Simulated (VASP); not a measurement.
**KNi2S2: how cutoff and mesh change the relaxed cell**

Aim: test the relaxed volume of KNi2S2 against cutoff and mesh. The starting structure is a measured crystal structure from the Crystallography Open Database. The first relaxation on each setting starts from this cell expanded by 3 % in volume.

Method: Kohn-Sham DFT with plane waves and PAW; PBEsol, in VASP 6.6.1.

## Step 1: The starting structure

It takes space group I4/mmm (No. 139, tetragonal). The conventional cell has a = 3.791 Å, b = 3.791 Å, c = 12.829 Å, α = 90.00°, β = 90.00°, γ = 90.00°. Nearest to Ni lie 4 S at 2.36 Å. Nearest to K lie 8 S at 3.23 Å. Nearest to S lie 4 Ni at 2.36 Å and 4 K at 3.23 Å. Farther neighbours and most contacts between anions are not listed.

Coordinates:

```xyz
5
Lattice="-3.7910 0.0000 0.0000 0.0000 3.7910 0.0000 1.8955 -1.8955 -6.4145" Properties=species:S:1:pos:R:3 pbc="T T T"
Ni    0.0000    1.8955   -3.2073
Ni   -1.8955    0.0000   -3.2073
K     0.0000    0.0000    0.0000
S     0.0000    0.0000   -4.6184
S    -1.8955    1.8955   -1.7961
```

## Step 2: Reference relaxation

This run starts from the cell of an earlier relaxation, which isn't shown; the restart sets up the plane waves anew.

INCAR reads:

```
SYSTEM = KNi2S2
PREC = Accurate
ENCUT = 450
EDIFF = 1E-06
NELM = 100
ISMEAR = 1
SIGMA = 0.15
LREAL = .FALSE.
ALGO = Normal
GGA = PS
NBANDS = 29
ISPIN = 2
MAGMOM = 1 -1 0 0 0
LASPH = .TRUE.
LMAXMIX = 4
LORBIT = 11
LWAVE = .FALSE.
LCHARG = .FALSE.
KPAR = 8
IBRION = 2
NSW = 50
ISIF = 3
EDIFFG = -0.006
```

POSCAR reads:

```
KNi2S2
1.0
   -3.7430201097      0.0000000000      0.0000000000
    0.0000000000      3.7430201097      0.0000000000
    1.8715100548     -1.8715100548     -6.1366438327
Ni K S
2 1 2
Direct
    0.2500000000      0.7500000000      0.5000000000
    0.7500000000      0.2500000000      0.5000000000
    0.0000000000      0.0000000000      0.0000000000
    0.3480446445      0.3480446445      0.6960892890
    0.6519553555      0.6519553555      0.3039107110
```

KPOINTS reads:

```
Automatic mesh
0
Gamma
8 8 8
0 0 0
```

Potentials, in the order of the species: Ni, K_sv and S (PBE family, release 64).

Run with:

```console
mpirun -np 8 vasp_std
```

The program printed:

```text
[banner, memory and clock lines left out]
running    8 mpi-ranks, on    1 nodes
 distrk:  each k-point on    1 cores,    8 groups
 distr:  one band on    1 cores,    1 groups

 POSCAR found type information on POSCAR NiK S
 POSCAR found :  3 types and       5 ions
|                                                                             |
|           W    W    AA    RRRRR   N    N  II  N    N   GGGG   !!!           |
|           W    W   A  A   R    R  NN   N  II  NN   N  G    G  !!!           |
|           W    W  A    A  R    R  N N  N  II  N N  N  G       !!!           |
|           W WW W  AAAAAA  RRRRR   N  N N  II  N  N N  G  GGG   !            |
|           WW  WW  A    A  R   R   N   NN  II  N   NN  G    G                |
|           W    W  A    A  R    R  N    N  II  N    N   GGGG   !!!           |
|                                                                             |
|     For optimal performance we recommend to set                             |
|       NCORE = 2 up to number-of-cores-per-socket                            |
|     NCORE specifies how many cores store one orbital (NPAR=cpu/NCORE).      |
|     This setting can greatly improve the performance of VASP for DFT.       |
|     The default, NCORE=1 might be grossly inefficient on modern             |
|     multi-core architectures or massively parallel machines. Do your        |
|     Unfortunately you need to use the default for GW and RPA                |
|     calculations (for HF NCORE is supported but not extensively tested      |
|     yet).                                                                   |
|                                                                             |

|                                                                             |
|               ----> ADVICE to this user running VASP <----                  |
|                                                                             |
|     You enforced a specific xc type in the INCAR file but a different       |
|     [... a line on the potential file left out ...]
|     I HOPE YOU KNOW WHAT YOU ARE DOING!                                     |
|                                                                             |

 LDA part: xc-table for (Slater+PW92), standard interpolation
 POSCAR, INCAR and KPOINTS ok, starting setup
 FFT: planning ... GRIDC
 FFT: planning ... GRID_SOFT
 FFT: planning ... GRID
 WAVECAR not read
 entering main loop
       N       E                     dE             d eps       ncg     rms          rms(c)
DAV:   1     0.305630002708E+03    0.30563E+03   -0.16894E+04  6844   0.136E+03
DAV:   2     0.134632312396E+01   -0.30428E+03   -0.29180E+03  6994   0.335E+02
DAV:   3    -0.268916907063E+02   -0.28238E+02   -0.27724E+02  8341   0.113E+02
DAV:   4    -0.279997519464E+02   -0.11081E+01   -0.10998E+01 11024   0.216E+01
DAV:   5    -0.280358869455E+02   -0.36135E-01   -0.36118E-01 10072   0.305E+00    0.203E+01
DAV:   6    -0.312540816610E+02   -0.32182E+01   -0.53015E+01  8482   0.101E+02    0.256E+01
DAV:   7    -0.254199209250E+02    0.58342E+01   -0.15839E+01  8357   0.782E+01    0.722E+00
DAV:   8    -0.255623157356E+02   -0.14239E+00   -0.30695E+00 10599   0.161E+01    0.362E+00
DAV:   9    -0.254864563289E+02    0.75859E-01   -0.34933E-01 10454   0.750E+00    0.117E+00
DAV:  10    -0.254860103394E+02    0.44599E-03   -0.32583E-02  9836   0.132E+00    0.794E-01
DAV:  11    -0.254854161476E+02    0.59419E-03   -0.35599E-03 11012   0.546E-01    0.432E-01
DAV:  12    -0.254852381553E+02    0.17799E-03   -0.21498E-03 10552   0.644E-01    0.115E-01
DAV:  13    -0.254852871243E+02   -0.48969E-04   -0.49008E-04  8949   0.192E-01    0.346E-02
DAV:  14    -0.254852945258E+02   -0.74015E-05   -0.28178E-05  8526   0.572E-02    0.167E-02
DAV:  15    -0.254852963598E+02   -0.18340E-05   -0.10593E-05  9056   0.359E-02    0.591E-03
DAV:  16    -0.254852965028E+02   -0.14296E-06   -0.10587E-06  5302   0.104E-02
   1 F= -.25485297E+02 E0= -.25484888E+02  d E =-.254853E+02  mag=     0.0000
 curvature:   0.00 expect dE= 0.000E+00 dE for cont linesearch  0.000E+00
 trial: gam= 0.00000 g(F)=  0.378E-05 g(S)=  0.250E-05 ort = 0.000E+00 (trialstep = 0.100E+01)
 search vector abs. value=  0.629E-05
 bond charge predicted
       N       E                     dE             d eps       ncg     rms          rms(c)
DAV:   1    -0.254853250143E+02   -0.28655E-04   -0.49273E-04  9188   0.221E-01    0.411E-02
DAV:   2    -0.254853301176E+02   -0.51033E-05   -0.27708E-04  8846   0.253E-01    0.404E-02
DAV:   3    -0.254853034061E+02    0.26711E-04   -0.92647E-05  8794   0.162E-01    0.984E-03
DAV:   4    -0.254853027098E+02    0.69630E-06   -0.11019E-05  8880   0.190E-02    0.623E-03
DAV:   5    -0.254853028044E+02   -0.94573E-07   -0.94275E-07  4955   0.151E-02
   2 F= -.25485303E+02 E0= -.25484906E+02  d E =-.630164E-05  mag=    -0.0000
 trial-energy change:   -0.000006  1 .order   -0.000004   -0.000006   -0.000003
 step:   1.6805(harm=  1.6805)  dis= 0.00051  next Energy=   -25.485302 (dE=-0.528E-05)
 reached required accuracy - stopping structural energy minimisation
```

Wall time 92 s (8 MPI ranks of AMD EPYC 7R43, shared host); peak memory 2.7 GiB.

Lines that name or quote the potential files are left out of all logs, and their timing lines are given in words.

From OUTCAR (step 2):

```text
ion  position               nearest neighbor table
   1  0.250  0.750  0.500-   4 2.22   5 2.22   4 2.22   5 2.22   2 2.65   2 2.65   2 2.65   2 2.65

  LATTYP: Found a body centered tetragonal cell.
 ALAT       =     3.7430201097
 C/A-ratio  =     3.2789798894

 Subroutine GETGRP returns: Found 16 space group operations
 (whereof 16 operations were pure point group operations)

The static configuration has the point symmetry D_4h.

 Found     59 irreducible k-points:

   k-points           NKPTS =     59   k-points in BZ     NKDIM =     59   number of bands    NBANDS=     29

   dimension x,y,z NGX =    28 NGY =   28 NGZ =   48
   dimension x,y,z NGXF=    56 NGYF=   56 NGZF=   96

   ENCUT  =  450.0 eV  33.07 Ry    5.75 a.u.   6.47  6.47 11.56*2*pi/ulx,y,z

   NELECT =      41.0000    total number of electrons

 k-points in reciprocal lattice and weights: Automatic mesh
   0.00000000  0.00000000  0.00000000       0.002
   0.12500000  0.00000000  0.00000000       0.016
   0.25000000  0.00000000  0.00000000       0.016
   0.37500000  0.00000000  0.00000000       0.016
   0.50000000  0.00000000  0.00000000       0.008
   0.12500000  0.12500000  0.00000000       0.016
   0.25000000  0.12500000  0.00000000       0.031
   0.37500000  0.12500000  0.00000000       0.031
   0.50000000  0.12500000  0.00000000       0.031
[...]
0.12500000  0.12500000  0.37500000       0.008
   0.00000000  0.00000000  0.50000000       0.002

 average (electrostatic) potential at core
       1 -85.6557       2 -85.6557       3 -31.8071       4 -86.8374       5 -86.8374

 E-fermi :   5.6300

 spin component 1
 k-point     1 :       0.0000    0.0000    0.0000
  band No.  band energies     occupation
    ...
     15       3.9737      1.00000
     16       4.3103      1.00000
     17       4.5368      1.00000
     18       4.5368      1.00000
     19       5.0274      1.00000
     20       6.4858     -0.00000
     21       6.5058     -0.00000
     22       6.5058     -0.00000
     23       7.7637     -0.00000
     24       8.8941      0.00000
    ...

 k-point     2 :       0.1250    0.0000    0.0000
  band No.  band energies     occupation
    ...
     15       3.9688      1.00000
     16       4.2193      1.00000
     17       4.3224      1.00000
     18       4.4125      1.00000
     19       5.1349      1.00002
     20       6.0591     -0.00020
     21       6.3910     -0.00000
     22       6.4557     -0.00000
     23       8.2873     -0.00000
     24       9.3312      0.00000
    ...

 k-point     3 :       0.2500    0.0000    0.0000
  band No.  band energies     occupation
    ...
     16       3.9721      1.00000
     17       4.0447      1.00000
     18       4.1310      1.00000
     19       5.3693      1.01692
     20       5.6150      0.58433
     21       6.1506     -0.00001
     22       6.3261     -0.00000
     23       9.0542      0.00000
     24       9.6175      0.00000
     25       9.9779      0.00000
    ...

 k-point     4 :       0.3750    0.0000    0.0000
  band No.  band energies     occupation
    ...
     15       3.6533      1.00000
     16       3.7618      1.00000
     17       3.8034      1.00000
     18       3.8806      1.00000
     19       5.5131      0.98456
     20       5.6489      0.39422
     21       5.8848     -0.01860
     22       6.1563     -0.00000
     23       9.2946      0.00000
     24       9.6672      0.00000
    ...

 k-point     5 :       0.5000    0.0000    0.0000
  band No.  band energies     occupation
    ...
     15       3.4296      1.00000
     16       3.4320      1.00000
     17       3.7377      1.00000
     18       3.8103      1.00000
     19       5.6157      0.58000
     20       5.6855      0.20918
     21       5.8480     -0.02968
     22       6.0100     -0.00100
     23       9.0555      0.00000
     24       9.9231      0.00000
    ...

 k-point     6 :       0.1250    0.1250    0.0000
  band No.  band energies     occupation
    ...
     15       3.9561      1.00000
     16       4.1492      1.00000
     17       4.2068      1.00000
     18       4.2510      1.00000
     19       5.1458      1.00002
     20       6.0225     -0.00068
     21       6.0510     -0.00026
     22       6.2910     -0.00000
     23       8.8434      0.00000
     24       9.6699      0.00000
    ...

  Total        0.0042295      0.0042295      0.0181340      0.0000000     -0.0000000      0.0000000
  in kB        0.0788341      0.0788341      0.3380045      0.0000000     -0.0000000      0.0000000
  external PRESSURE =       0.1652243 kB  Pullay stress =       0.0000000 kB

  energy-cutoff  :      450.00
  volume of cell :       85.96
      direct lattice vectors                 reciprocal lattice vectors
    -3.742609105  0.000000000 -0.000000000    -0.267193279 -0.000000000 -0.081477239
     0.000000000  3.742609105 -0.000000000     0.000000000  0.267193279 -0.081477239
     1.871304553 -1.871304553 -6.136683130     0.000000000 -0.000000000 -0.162954479

 POSITION                                       TOTAL-FORCE (eV/Angst)
 -----------------------------------------------------------------------------------
     -0.00000      1.87130     -3.06834        -0.000000     -0.000000     -0.000000
     -1.87130      0.00000     -3.06834         0.000000     -0.000000      0.000000
     -3.74261      3.74261     -0.00000        -0.000000      0.000000      0.000000
     -0.00000      0.00000     -4.27198        -0.000000      0.000000     -0.005559
     -1.87130      1.87130     -1.86470         0.000000     -0.000000      0.005559
 -----------------------------------------------------------------------------------
    total drift:                               -0.000000      0.000000      0.000000

  FREE ENERGIE OF THE ION-ELECTRON SYSTEM (eV)
  ---------------------------------------------------
  free  energy   TOTEN  =       -25.4853028044 eV

  energy  without entropy=      -25.4841109849  energy(sigma->0) =      -25.48490553

 reached required accuracy - stopping structural energy minimisation

 total charge
# of ion       s       p       d       tot
------------------------------------------
    1        0.440   0.557   8.467   9.464
    2        0.440   0.557   8.467   9.464
    3        1.959   5.564   0.045   7.568
    4        1.317   2.344   0.000   3.661
    5        1.317   2.344   0.000   3.661
--------------------------------------------------
tot          5.472  11.366  16.980  33.818

 magnetization (x)
# of ion       s       p       d       tot
------------------------------------------
    1       -0.000  -0.000  -0.000  -0.000
    2        0.000   0.000   0.000   0.000
    3        0.000   0.000   0.000   0.000
    4        0.000   0.000   0.000   0.000
    5        0.000   0.000   0.000   0.000
--------------------------------------------------
tot          0.000   0.000   0.000   0.000

[... 1 further part left out ...]
```

The moments of the start collapse, so the state is non-magnetic; other starts or orders were not tried. The PAW data sets were made with PBE, which is usual practice but a small mismatch for other functionals. The run keeps the 16 symmetry operations of its start, so it cannot find a distortion of lower symmetry.

The reference relaxation ends at 17.191 Å³ an atom.

## Step 3: Relaxation with a cutoff of 270 eV

Against step 2 the input has ENCUT = 270. This run starts from the cell of an earlier relaxation, which isn't shown; the restart sets up the plane waves anew.

INCAR, as its differences from that of step 2:

```diff
@@ -2,3 +2,3 @@
 PREC = Accurate
-ENCUT = 450
+ENCUT = 270
 EDIFF = 1E-06
```

POSCAR reads:

```
KNi2S2
1.0
   -3.7279317849      0.0000000000      0.0000000000
    0.0000000000      3.7279317849      0.0000000000
    1.8639658924     -1.8639658924     -6.1215452499
Ni K S
2 1 2
Direct
    0.2500000000      0.7500000000      0.5000000000
    0.7500000000      0.2500000000      0.5000000000
    0.0000000000      0.0000000000      0.0000000000
    0.3489154916      0.3489154916      0.6978309832
    0.6510845084      0.6510845084      0.3021690168
```

KPOINTS is that of step 2.

Run with:

```console
mpirun -np 8 vasp_std
```

The program printed:

```text
[banner, memory and clock lines left out]
running    8 mpi-ranks, on    1 nodes
[...]
[... a notice as in an earlier step ...]

 [... a notice as in an earlier step ...]

 LDA part: xc-table for (Slater+PW92), standard interpolation
 POSCAR, INCAR and KPOINTS ok, starting setup
[...]
entering main loop
       N       E                     dE             d eps       ncg     rms          rms(c)
DAV:   1     0.224521127489E+03    0.22452E+03   -0.12284E+04  6852   0.905E+02
DAV:   2    -0.945893568660E+01   -0.23398E+03   -0.22500E+03  7164   0.267E+02
DAV:   3    -0.273901417764E+02   -0.17931E+02   -0.17655E+02  8436   0.808E+01
DAV:   4    -0.280017857780E+02   -0.61164E+00   -0.60867E+00 11031   0.148E+01
[...]
DAV:  14    -0.254575946164E+02   -0.74205E-05   -0.30525E-05  8852   0.577E-02    0.142E-02
DAV:  15    -0.254575962268E+02   -0.16104E-05   -0.85856E-06  8197   0.273E-02    0.664E-03
DAV:  16    -0.254575963013E+02   -0.74468E-07   -0.80614E-07  4899   0.990E-03
   1 F= -.25457596E+02 E0= -.25457563E+02  d E =-.254576E+02  mag=    -0.0000
[... from here on, the cycles between the ionic steps are left out ...]
   2 F= -.25459212E+02 E0= -.25459176E+02  d E =-.161591E-02  mag=     0.0000
   3 F= -.25460289E+02 E0= -.25460251E+02  d E =-.269318E-02  mag=    -0.0000
   4 F= -.25460285E+02 E0= -.25460249E+02  d E =-.268844E-02  mag=     0.0000
   5 F= -.25460288E+02 E0= -.25460251E+02  d E =-.269184E-02  mag=    -0.0000
   6 F= -.25461161E+02 E0= -.25461216E+02  d E =-.873285E-03  mag=    -0.0000
   7 F= -.25461793E+02 E0= -.25462084E+02  d E =-.150477E-02  mag=    -0.0000
   8 F= -.25461869E+02 E0= -.25462107E+02  d E =-.158098E-02  mag=     0.0000
   9 F= -.25461870E+02 E0= -.25462097E+02  d E =-.158187E-02  mag=    -0.0000
[...]
reached required accuracy - stopping structural energy minimisation
```

Run time: 2.9 min. Hardware: 8 MPI ranks; peak memory 1.6 GiB; 21 min of CPU time.

OUTCAR, selected parts (step 3):

```text
  Total        0.0271751      0.0271751     -0.0039303      0.0000000      0.0000000     -0.0000000
  in kB        0.5195994      0.5195994     -0.0751487      0.0000000      0.0000000     -0.0000000
  external PRESSURE =       0.3213501 kB  Pullay stress =       0.0000000 kB

 POSITION                                       TOTAL-FORCE (eV/Angst)
 -----------------------------------------------------------------------------------
     -0.00000      1.85739     -3.03612        -0.000000      0.000000      0.000000
     -1.85739      0.00000     -3.03612         0.000000     -0.000000     -0.000000
     -0.00000      0.00000      0.00000        -0.000000      0.000000      0.000000
     -0.00000      0.00000     -4.25047         0.000000     -0.000000      0.004105
     -1.85739      1.85739     -1.82177        -0.000000      0.000000     -0.004105
 -----------------------------------------------------------------------------------
    total drift:                                0.000000      0.000000     -0.000000

  FREE ENERGIE OF THE ION-ELECTRON SYSTEM (eV)
  ---------------------------------------------------
  free  energy   TOTEN  =       -25.4618700106 eV

  energy  without entropy=      -25.4625503962  energy(sigma->0) =      -25.46209681

 magnetization (x)
# of ion       s       p       d       tot
------------------------------------------
    1        0.000   0.000   0.000   0.000
    2       -0.000  -0.000  -0.000  -0.000
    3        0.000   0.000   0.000   0.000
    4        0.000   0.000   0.000   0.000
    5        0.000   0.000   0.000   0.000
--------------------------------------------------
tot          0.000   0.000   0.000   0.000

[... 2 parts as in an earlier step ...]

[... 2 further parts left out ...]
[key lines of the parts left out:]
E-fermi :   5.8509
```

Logs of long relaxations may skip ionic steps without a mark.

With a cutoff of 270 eV the cell ends at 16.759 Å³ an atom, -2.52 % from the reference, and since the restart alone still moved it by -1.5 % it may not have settled.

(Continued in part 2 of 2.)

[Lines on the potential files, build, host, timing and source positions are cut from VASP's logs without a mark.]

[Logs are printed without paths, hosts, clocks, repeated set-up lines and the standing remarks that a program may print on its own settings, such as how far it seeks lower states.]

[Hosts, paths, dates, database ids (printed as entryN), source tags and the programs' standing remarks are cut or masked in the printed files.]
